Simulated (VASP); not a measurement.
# TaAgO3 (P4/mmm) in VASP: notebook, part 2 of 2

VASP 6.6.1.

**3. Single point, PBEsol**

The input, INCAR:

```
ALGO     = Fast           # electronic algorithm
EDIFF    = 1E-6           # SCF threshold, eV
ENCUT    = 520            # plane-wave cutoff, eV
GGA      = PS             # functional
ISIF     = 2              # what is computed and relaxed
ISMEAR   = 0              # smearing method
LASPH    = T              # aspherical terms in the spheres
LCHARG   = F              # write CHGCAR
LREAL    = F              # projectors in reciprocal space
LWAVE    = F              # write WAVECAR
NBANDS   = 28             # bands
NELM     = 100            # most SCF steps
PREC     = Accurate       # precision mode
SIGMA    = 0.05           # smearing width, eV
```

The input, KPOINTS:

```
k-points
0
Gamma
  8 8 8
```

The input, POSCAR:

```
TaAgO3
1.0
    4.4893670354      0.0000000000      0.0000000000
    0.0000000000      4.4893670354      0.0000000000
    0.0000000000      0.0000000000      3.1739824940
Ta Ag O
1 1 3
Direct
    0.0000000000      0.0000000000      0.0000000000
    0.5000000000      0.5000000000      0.5000000000
    0.0000000000      0.0000000000      0.5000000000
    0.0000000000      0.5000000000      0.0000000000
    0.5000000000      0.0000000000      0.0000000000
```

Potentials or basis: VASP PAW PBE potentials, release 64 (Ta_pv, Ag, O).

Run with:

```
$ cat potpaw_PBE.64/Ta_pv/POTCAR potpaw_PBE.64/Ag/POTCAR potpaw_PBE.64/O/POTCAR > POTCAR
$ mpirun -np 1 vasp_std > vasp.out
```

OUTCAR:

```text
EDIFF = 1E-6
   ENCUT = 520
   GGA = PS
   ISIF = 2
   ISMEAR = 0
   LASPH = T
   LREAL = F
   NELM = 100
   PREC = Accurate

 ion  position               nearest neighbor table
   1  0.000  0.000  0.000-   3 1.59   3 1.59   5 2.24   4 2.24   4 2.24   5 2.24   2 3.55   2 3.55
                             2 3.55   2 3.55   2 3.55   2 3.55   2 3.55   2 3.55
   2  0.500  0.500  0.500-   4 2.75   5 2.75   4 2.75   5 2.75   5 2.75   5 2.75   4 2.75   4 2.75
                             1 3.55   1 3.55   1 3.55   1 3.55   1 3.55   1 3.55   1 3.55   1 3.55
[... 955 lines left out ...]
  -------------------------------------------------------------------------------------
  Total      -13.0212823    -13.0212823     81.4885311      0.0000000      0.0000000      0.0000000
  in kB     -326.1291241   -326.1291241   2040.9497770      0.0000000      0.0000000      0.0000000
  external PRESSURE =     462.8971762 kB  Pullay stress =       0.0000000 kB

 VOLUME and BASIS-vectors are now :
 -----------------------------------------------------------------------------
  energy-cutoff  :      520.00
  volume of cell :       63.97
      direct lattice vectors                 reciprocal lattice vectors
     4.489367035  0.000000000  0.000000000     0.222748551  0.000000000  0.000000000
     0.000000000  4.489367035  0.000000000     0.000000000  0.222748551  0.000000000
     0.000000000  0.000000000  3.173982494     0.000000000  0.000000000  0.315061599

 POSITION                                       TOTAL-FORCE (eV/Angst)
 -----------------------------------------------------------------------------------
      0.00000      0.00000      0.00000         0.000000      0.000000      0.000000
      2.24468      2.24468      1.58699         0.000000      0.000000      0.000000
      0.00000      0.00000      1.58699         0.000000      0.000000      0.000000
      0.00000      2.24468      0.00000         0.000000      0.000000      0.000000
      2.24468      0.00000      0.00000         0.000000      0.000000      0.000000
 -----------------------------------------------------------------------------------
    total drift:                                0.000000      0.000000     -0.000000

  FREE ENERGIE OF THE ION-ELECTRON SYSTEM (eV)
  ---------------------------------------------------
  free  energy   TOTEN  =       -32.8212037040 eV

  energy  without entropy=      -32.8210161191  energy(sigma->0) =      -32.82110991
```

stdout:

```text
POSCAR found type information on POSCAR TaAgO
 POSCAR found :  3 types and       5 ions
 scaLAPACK will be used
 -----------------------------------------------------------------------------
|                                                                             |
|                                                                             |
|     You enforced a specific xc type in the INCAR file but a different       |
|     I HOPE YOU KNOW WHAT YOU ARE DOING!                                     |
|                                                                             |
 -----------------------------------------------------------------------------

 LDA part: xc-table for (Slater+PW92), standard interpolation
 POSCAR, INCAR and KPOINTS ok, starting setup
 FFT: planning ... GRIDC
 FFT: planning ... GRID_SOFT
 FFT: planning ... GRID
 WAVECAR not read
 entering main loop
```

Wall time 44 s (1 thread of Intel Xeon 6975P-C (Granite Rapids), shared host); peak memory 0.27 GiB.

Results:

```
Free energy            : -32.8212 eV
Pressure               : 46.3 GPa
Band gap on the k mesh : 0.07 eV, direct
```

Stress tensor (GPa, compression positive):
```
-32.61   0.00   0.00
  0.00 -32.61   0.00
  0.00   0.00 204.09
```

Caveat: the pressure on the cell as given is tens of GPa; the PAW data sets were made with another functional, which shifts forces and pressure a little; spin-orbit coupling is left out, which moves the levels of the heavy elements. A k mesh can miss the band edges.

**4. Single point, PBEsol**

The input, INCAR:

```
ALGO = Fast
EDIFF = 1E-7
ENCUT = 520
GGA = PS
ISIF = 2
ISMEAR = 0
LASPH = T
LCHARG = T
LELF = T
LREAL = F
LVHAR = T
LWAVE = F
NBANDS = 28
NELM = 100
PREC = Accurate
SIGMA = 0.05
```

KPOINTS is that of step 3.

Edit POSCAR of step 3 so:

```diff
@@ -2,5 +2,5 @@
 1.0
-    4.4893670354      0.0000000000      0.0000000000
-    0.0000000000      4.4893670354      0.0000000000
-    0.0000000000      0.0000000000      3.1739824940
+    4.3447025649      0.0000000000      0.0000000000
+    0.0000000000      4.3447025649      0.0000000000
+    0.0000000000      0.0000000000      3.3888680007
 Ta Ag O
```

Run with:

```
$ cat potpaw_PBE.64/Ta_pv/POTCAR potpaw_PBE.64/Ag/POTCAR potpaw_PBE.64/O/POTCAR > POTCAR
$ mpirun -np 1 vasp_std > vasp.out
```

It took 53 s on 1 thread of Intel Xeon 6975P-C (Granite Rapids), shared host; peak memory 0.26 GiB.

It converged, with:

```
Free energy            : -37.6178 eV
Pressure               : 18.7 GPa
Band gap on the k mesh : 0.76 eV, indirect (least direct gap 1.41 eV)
```

Stress tensor (GPa, compression positive):
```
-26.46   0.00   0.00
  0.00 -26.46   0.00
  0.00   0.00 109.05
```

Levels at points of the mesh, in eV from the valence-band top:
```csv
k point,band 18,band 19,band 20,band 21,band 22,band 23
"(0.00, 0.00, 0.00)",-1.58,-1.02,-0.81,0.76,1.52,1.52
"(0.50, 0.00, 0.00)",-1.16,-1.12,-0.21,1.44,3.01,3.08
"(0.50, 0.50, 0.00)",-0.68,-0.68,-0.04,3.10,3.10,4.07
"(0.00, 0.00, 0.50)",-0.22,0.00,0.00,1.41,4.18,4.54
"(0.50, 0.00, 0.50)",-1.44,-0.66,-0.35,3.23,4.92,5.05
"(0.50, 0.50, 0.50)",-1.39,-1.39,-0.82,3.35,4.16,7.51
```

Caveat: so large a pressure means that the cell lies far from this level's equilibrium, or that cutoff or potentials fall short; the potentials were made for another functional, which shifts forces and pressure; spin-orbit coupling is left out, which moves the levels of the heavy elements. A k mesh can miss the band edges.
